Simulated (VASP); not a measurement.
# YNi2B2C (I4/mmm) in VASP: single point with r2SCAN

Aim: the single point of YNi2B2C with r2SCAN.

All numbers are computed with VASP 6.6.1; they aren't measurements. Logs are shortened: lines on timing, memory, paths and dates and some standing lists are left out, and cuts for length are marked.

## (1) The cell of the first run

It takes space group I4/mmm (No. 139, tetragonal). The conventional cell has a = 3.518 Å, b = 3.518 Å, c = 10.414 Å, α = 90.00°, β = 90.00°, γ = 90.00°. Within 3.3 Å of Y (site symmetry 4/mmm) lie 4 C at 2.49 Å and 8 B at 2.90 Å and 8 Ni at 3.14 Å. Ni (site symmetry -4m2) has 4 B at 2.08 Å and 4 Ni at 2.49 Å within 2.8 Å. Within 2.0 Å of B (site symmetry 4mm) lie 1 C at 1.49 Å. C (site symmetry 4/mmm) has 2 B at 1.49 Å within 2.0 Å.

## (2) Single point, r2SCAN

POSCAR reads:

```
YNi2B2C
1.0
   -1.7588659734      1.7588659734      5.2072344435
    1.7588659734     -1.7588659734      5.2072344435
    1.7588659734      1.7588659734     -5.2072344435
Y Ni B C
1 2 2 1
Direct
    0.5000000000      0.5000000000      0.0000000000
    0.7500000000      0.2500000000      0.5000000000
    0.2500000000      0.7500000000      0.5000000000
    0.1433117791      0.1433117791      0.0000000000
    0.8566882209      0.8566882209      0.0000000000
    0.0000000000      0.0000000000      0.0000000000
```

INCAR.step1 reads:

```
SYSTEM = YNi2B2C
ALGO = Normal
EDIFF = 1E-4
ENCUT = 520
GGA = PE
ISMEAR = 0
LASPH = .True.
LCHARG = .False.
LREAL = .False.
LWAVE = .True.
NBANDS = 30
NELM = 60
PREC = Accurate
SIGMA = 0.1
```

INCAR.step2 reads:

```
SYSTEM = YNi2B2C
ALGO = Normal
EDIFF = 1E-6
ENCUT = 520
ISIF = 2
ISMEAR = 0
ISTART = 1
LASPH = .True.
LCHARG = .False.
LMIXTAU = .True.
LREAL = .False.
LWAVE = .False.
METAGGA = R2SCAN
NBANDS = 30
NELM = 60
PREC = Accurate
SIGMA = 0.1
```

KPOINTS reads:

```
k-points
0
Gamma
  14 14 14
  0 0 0
```

Potentials or basis: VASP PAW PBE potentials, release 64 (Y_sv, Ni, B, C).

Command:

```bash
> cat potpaw_PBE.64/Y_sv/POTCAR potpaw_PBE.64/Ni/POTCAR potpaw_PBE.64/B/POTCAR potpaw_PBE.64/C/POTCAR > POTCAR
> cp INCAR.step1 INCAR
> mpirun -np 1 vasp_std > vasp.out
> cp INCAR.step2 INCAR
> mpirun -np 1 vasp_std > vasp.out
```

OUTCAR:

```text
SYSTEM = YNi2B2C
   EDIFF = 1E-6
   ENCUT = 520
   ISIF = 2
   ISMEAR = 0
   ISTART = 1
   LASPH = .True.
   LREAL = .False.
   METAGGA = R2SCAN
   NELM = 60
   PREC = Accurate

 ion  position               nearest neighbor table
   1  0.500  0.500  0.000-   6 2.49   6 2.49   6 2.49   6 2.49   4 2.90   5 2.90   4 2.90   5 2.90
                             5 2.90   4 2.90   5 2.90   4 2.90   3 3.14   2 3.14   3 3.14   2 3.14
   2  0.750  0.250  0.500-   5 2.08   4 2.08   5 2.08   4 2.08   3 2.49   3 2.49   3 2.49   3 2.49
                             1 3.14   1 3.14   1 3.14   1 3.14
   3  0.250  0.750  0.500-   5 2.08   4 2.08   5 2.08   4 2.08   2 2.49   2 2.49   2 2.49   2 2.49
                             1 3.14   1 3.14   1 3.14   1 3.14
   4  0.143  0.143  0.000-   6 1.49   3 2.08   2 2.08   2 2.08   3 2.08   1 2.90   1 2.90   1 2.90
                             1 2.90
   5  0.857  0.857  0.000-   6 1.49   3 2.08   2 2.08   2 2.08   3 2.08   1 2.90   1 2.90   1 2.90
                             1 2.90
   6  0.000  0.000  0.000-   4 1.49   5 1.49   1 2.49   1 2.49   1 2.49   1 2.49

  LATTYP: Found a body centered tetragonal cell.
 ALAT       =     3.5177319468
 C/A-ratio  =     2.9605635235

  Lattice vectors:

 A1 = (  -1.7588659734,   1.7588659734,   5.2072344435)
 A2 = (   1.7588659734,  -1.7588659734,   5.2072344435)
 A3 = (   1.7588659734,   1.7588659734,  -5.2072344435)

Analysis of symmetry for initial positions (statically):
=====================================================================
 Subroutine PRICEL returns:
 Original cell was already a primitive cell.

 Routine SETGRP: Setting up the symmetry group for a
 body centered tetragonal supercell.

 Subroutine GETGRP returns: Found 16 space group operations
 (whereof 16 operations were pure point group operations)
 out of a pool of 16 trial point group operations.

The static configuration has the point symmetry D_4h.

Analysis of symmetry for dynamics (positions and initial velocities):
=====================================================================
 Subroutine PRICEL returns:
 Original cell was already a primitive cell.

 Routine SETGRP: Setting up the symmetry group for a
 body centered tetragonal supercell.

 Subroutine GETGRP returns: Found 16 space group operations
 (whereof 16 operations were pure point group operations)
 out of a pool of 16 trial point group operations.

The dynamic configuration has the point symmetry D_4h.

 Subroutine INISYM returns: Found 16 space group operations
 (whereof 16 operations are pure point group operations),
 and found     1 'primitive' translations

----------------------------------------------------------------------------------------

                                     Primitive cell

  volume of cell :      64.4366

  direct lattice vectors                    reciprocal lattice vectors
    -1.758865973  1.758865973  5.207234443     0.000000000  0.284274076  0.096020259
     1.758865973 -1.758865973  5.207234443     0.284274076  0.000000000  0.096020259
     1.758865973  1.758865973 -5.207234443     0.284274076  0.284274076  0.000000000

  length of vectors
     5.770832659  5.770832659  5.770832659     0.300052730  0.300052730  0.402024254

  position of ions in fractional coordinates (direct lattice)
     0.500000000  0.500000000  0.000000000
     0.750000000  0.250000000  0.500000000
     0.250000000  0.750000000  0.500000000
     0.143311779  0.143311779  0.000000000
     0.856688221  0.856688221  0.000000000
     0.000000000  0.000000000  0.000000000

  ion indices of the primitive-cell ions
   primitive index   ion index
                 1           1
                 2           2
                 3           3
                 4           4
                 5           5
                 6           6

----------------------------------------------------------------------------------------

 KPOINTS: k-points

Automatic generation of k-mesh.
 Grid dimensions read from file:
 generate k-points for:   14   14   14

 Generating k-lattice:

  Cartesian coordinates                     Fractional coordinates (reciprocal lattice)
     0.000000000  0.020305291  0.006858590     0.071428571  0.000000000  0.000000000
     0.020305291  0.000000000  0.006858590     0.000000000  0.071428571  0.000000000
     0.020305291  0.020305291  0.000000000     0.000000000  0.000000000  0.071428571

  Length of vectors
     0.021432338  0.021432338  0.028716018

  Shift w.r.t. Gamma in fractional coordinates (k-lattice)
     0.000000000  0.000000000  0.000000000

 Subroutine IBZKPT returns following result:
 ===========================================

 Found    244 irreducible k-points:

 Following reciprocal coordinates:
            Coordinates               Weight
  0.000000  0.000000  0.000000      1.000000
  0.071429  0.000000  0.000000      8.000000
  0.142857  0.000000 -0.000000      8.000000
  0.214286  0.000000  0.000000      8.000000
  0.285714  0.000000  0.000000      8.000000
  0.357143  0.000000  0.000000      8.000000
[... 16 lines left out ...]
  0.214286  0.142857 -0.000000     16.000000
  0.285714  0.142857 -0.000000     16.000000
 [... further k-points ...]
   k-points           NKPTS =    244   k-points in BZ     NKDIM =    244   number of bands    NBANDS=     30
   number of dos      NEDOS =    301   number of ions     NIONS =      6
   total plane-waves  NPLWV = 110592
   dimension x,y,z NGX =    48 NGY =   48 NGZ =   48
   dimension x,y,z NGXF=    96 NGYF=   96 NGZF=   96
   ions per type =               1   2   2   1
   NGX,Y,Z   is equivalent  to a cutoff of  13.83, 13.83, 13.83 a.u.
   NGXF,Y,Z  is equivalent  to a cutoff of  27.66, 27.66, 27.66 a.u.
 SYSTEM =  YNi2B2C
   PREC   = accura    normal or accurate (medium, high low for compatibility)
   ISTART =      1    job   : 0-new  1-cont  2-samecut
   ICHARG =      0    charge: 1-file 2-atom 10-const
   ISPIN  =      1    spin polarized calculation?
   LNONCOLLINEAR =      F non collinear calculations
   LSORBIT =      F    spin-orbit coupling
   LASPH  =      T    aspherical Exc in radial PAW
   ENCUT  =  520.0 eV  38.22 Ry    6.18 a.u.  10.73 10.73 10.73*2*pi/ulx,y,z
   NELM   =     60;   NELMIN=  2; NELMDL=  0     # of ELM steps
   EDIFF  = 0.1E-05   stopping-criterion for ELM
   LREAL  =      F    real-space projection
   EDIFFG = 0.1E-04   stopping-criterion for IOM
   NSW    =      0    number of steps for IOM
   IBRION =     -1    ionic relax: 0-MD 1-quasi-New 2-CG
   NFREE  =      0    steps in history (QN), initial steepest desc. (CG)
   ISIF   =      2    stress and relaxation
   ISYM   =      2    0-nonsym 1-usesym 2-fastsym
   POTIM  = 0.5000    time-step for ionic-motion
   TEBEG  =    0.0;   TEEND  =   0.0 temperature during run
   PSTRESS=    0.0 pullay stress
   NELECT =      41.0000    total number of electrons
   NUPDOWN=      -1.0000    fix difference up-down
   EMIN   =  10.00;   EMAX   =-10.00  energy-range for DOS
   EFERMI =   0.00;   METHOD = LEGACY
   ISMEAR =     0;   SIGMA  =   0.10  broadening in eV -4-tet -1-fermi 0-gaus
   EFERMI_NEDOS =   21; number of points for ismear=-14 and -15
   IALGO  =     38    algorithm
   IMIX   =      4    mixing-type and parameters
     AMIX     =   0.40;   BMIX     =  1.00
     AMIX_MAG =   1.60;   BMIX_MAG =  1.00
  volume/ion in A,a.u.               =      10.74        72.47
  Fermi-wavevector in a.u.,A,eV,Ry     =   1.408073  2.660873 26.975866  1.982670
  Thomas-Fermi vector in A             =   2.530268
   LORBIT       =      0    0 simple, 1 ext, 2 COOP (PROOUT), +10 PAW based schemes
   METAGGA = R2SCAN    functional components
   LHFCALC =     F    Hartree Fock is set to
   AEXX    =    0.0000 exact exchange contribution
   IVDW    =     0    specifies the selected vdW correction
   LEPSILON=     F    determine dielectric tensor
   LRPA    =     F    only Hartree local field effects (RPA)
 non-spin polarized calculation
 Gauss-broadening in eV      SIGMA  =   0.10
  energy-cutoff  :      520.00
  volume of cell :       64.44
 maximum number of plane-waves:      1767
 NGX is ok and might be reduce to    48
   NGX = 21   NGY = 21   NGZ = 21

 number of electron      41.0000004 magnetization

 Free energy of the ion-electron system (eV)
  ---------------------------------------------------
  ext. energy  EPLUGINS =         0.00000000
  ---------------------------------------------------
  free energy    TOTEN  =       -72.22264369 eV

  energy without entropy =      -72.20545782  energy(sigma->0) =      -72.21405075

 E-fermi :   7.3886     XC(G=0): -12.9703

 val. band max:        7.3876074879   @ k =  -0.2857   0.2143   0.0000
 cond. band min:       7.3894486564   @ k =  -0.4286   0.4286   0.2857
 fundamental gap:      0.0018411684
 Fermi energy:         7.3885524549

 k-point     1 :       0.0000    0.0000    0.0000
  band No.  band energies     occupation
      1     -36.4287      2.00000
      2     -15.8598      2.00000
      3     -15.7113      2.00000
      4     -15.7113      2.00000
      5      -7.2363      2.00000
      6      -1.9760      2.00000
[... 22 lines left out ...]
     29      14.1106      0.00000
     30      14.5987      0.00000

 k-point     2 :       0.0714    0.0000    0.0000
  band No.  band energies     occupation
      1     -36.4270      2.00000
      2     -15.8568      2.00000
      3     -15.7423      2.00000
      4     -15.7074      2.00000
      5      -7.1742      2.00000
      6      -2.1514      2.00000
[... 22 lines left out ...]
     29      14.4183      0.00000
     30      14.5729      0.00000

 k-point     3 :       0.1429    0.0000   -0.0000
  band No.  band energies     occupation
      1     -36.4222      2.00000
      2     -15.8484      2.00000
      3     -15.8275      2.00000
      4     -15.6965      2.00000
      5      -6.9982      2.00000
      6      -2.2826      2.00000
[... 682 lines left out ...]
     29      14.1893      0.00000
     30      15.4352      0.00000

 k-point    24 :       0.2857    0.1429   -0.0000
  band No.  band energies     occupation
      1     -36.4012      2.00000
      2     -16.0486      2.00000
      3     -15.8133      2.00000
      4     -15.7606      2.00000
      5      -6.3711      2.00000
      6      -2.5719      2.00000
[... 22 lines left out ...]
     29      14.2741      0.00000
     30      15.6794      0.00000

 [... further k-points ...]

------------------------ aborting loop because EDIFF is reached ----------------------------------------

  FORCE on cell =-STRESS in cart. coord.  units (eV):
  Direction    XX          YY          ZZ          XY          YZ          ZX
  --------------------------------------------------------------------------------------
  -------------------------------------------------------------------------------------
  Total        0.0733822      0.0733822      0.0209815      0.0000000     -0.0000000      0.0000000
  in kB        1.8246043      1.8246043      0.5216923      0.0000000     -0.0000000      0.0000000
  external PRESSURE =       1.3903003 kB  Pullay stress =       0.0000000 kB

 VOLUME and BASIS-vectors are now :
 -----------------------------------------------------------------------------
  energy-cutoff  :      520.00
  volume of cell :       64.44
      direct lattice vectors                 reciprocal lattice vectors
    -1.758865973  1.758865973  5.207234443     0.000000000  0.284274076  0.096020259
     1.758865973 -1.758865973  5.207234443     0.284274076  0.000000000  0.096020259
     1.758865973  1.758865973 -5.207234443     0.284274076  0.284274076  0.000000000

 POSITION                                       TOTAL-FORCE (eV/Angst)
 -----------------------------------------------------------------------------------
      0.00000      0.00000      5.20723        -0.000000     -0.000000     -0.000000
     -0.00000      1.75887      2.60362        -0.000000     -0.000000     -0.000000
      1.75887     -0.00000      2.60362        -0.000000     -0.000000     -0.000000
      0.00000      0.00000      1.49252         0.000000      0.000000      0.050183
      0.00000      0.00000      8.92195        -0.000000     -0.000000     -0.050183
      0.00000      0.00000      0.00000        -0.000000     -0.000000     -0.000000
 -----------------------------------------------------------------------------------
    total drift:                                0.000000     -0.000000      0.000000

  FREE ENERGIE OF THE ION-ELECTRON SYSTEM (eV)
  ---------------------------------------------------
  free  energy   TOTEN  =       -72.2226436907 eV

  energy  without entropy=      -72.2054578161  energy(sigma->0) =      -72.21405075
```

Wall time 2 h (1 thread of AMD EPYC 7R13, shared host); peak memory 0.78 GiB.

Results:

```
Free energy            : -72.2226 eV
Pressure               : 0.1 GPa
Largest force          : 0.050 eV/Å
Band gap on the k mesh : zero (an odd number of electrons rules out a gap without spin polarisation)
```

Forces on the atoms (eV/Å):
```
Y    0.000  0.000  0.000
Ni   0.000  0.000  0.000
Ni   0.000  0.000  0.000
B    0.000  0.000  0.050
B    0.000  0.000 -0.050
C    0.000  0.000  0.000
```

Stress tensor (GPa, compression positive):
```
0.18 0.00 0.00
0.00 0.18 0.00
0.00 0.00 0.05
```

Caveat: the PAW data sets were made with another functional, which shifts forces and pressure a little; an odd number of electrons without spin polarisation forces a metal; a magnetic or distorted state may lie lower. Spin polarisation is off, so any magnetic state and its effect on volume and gap are missing.
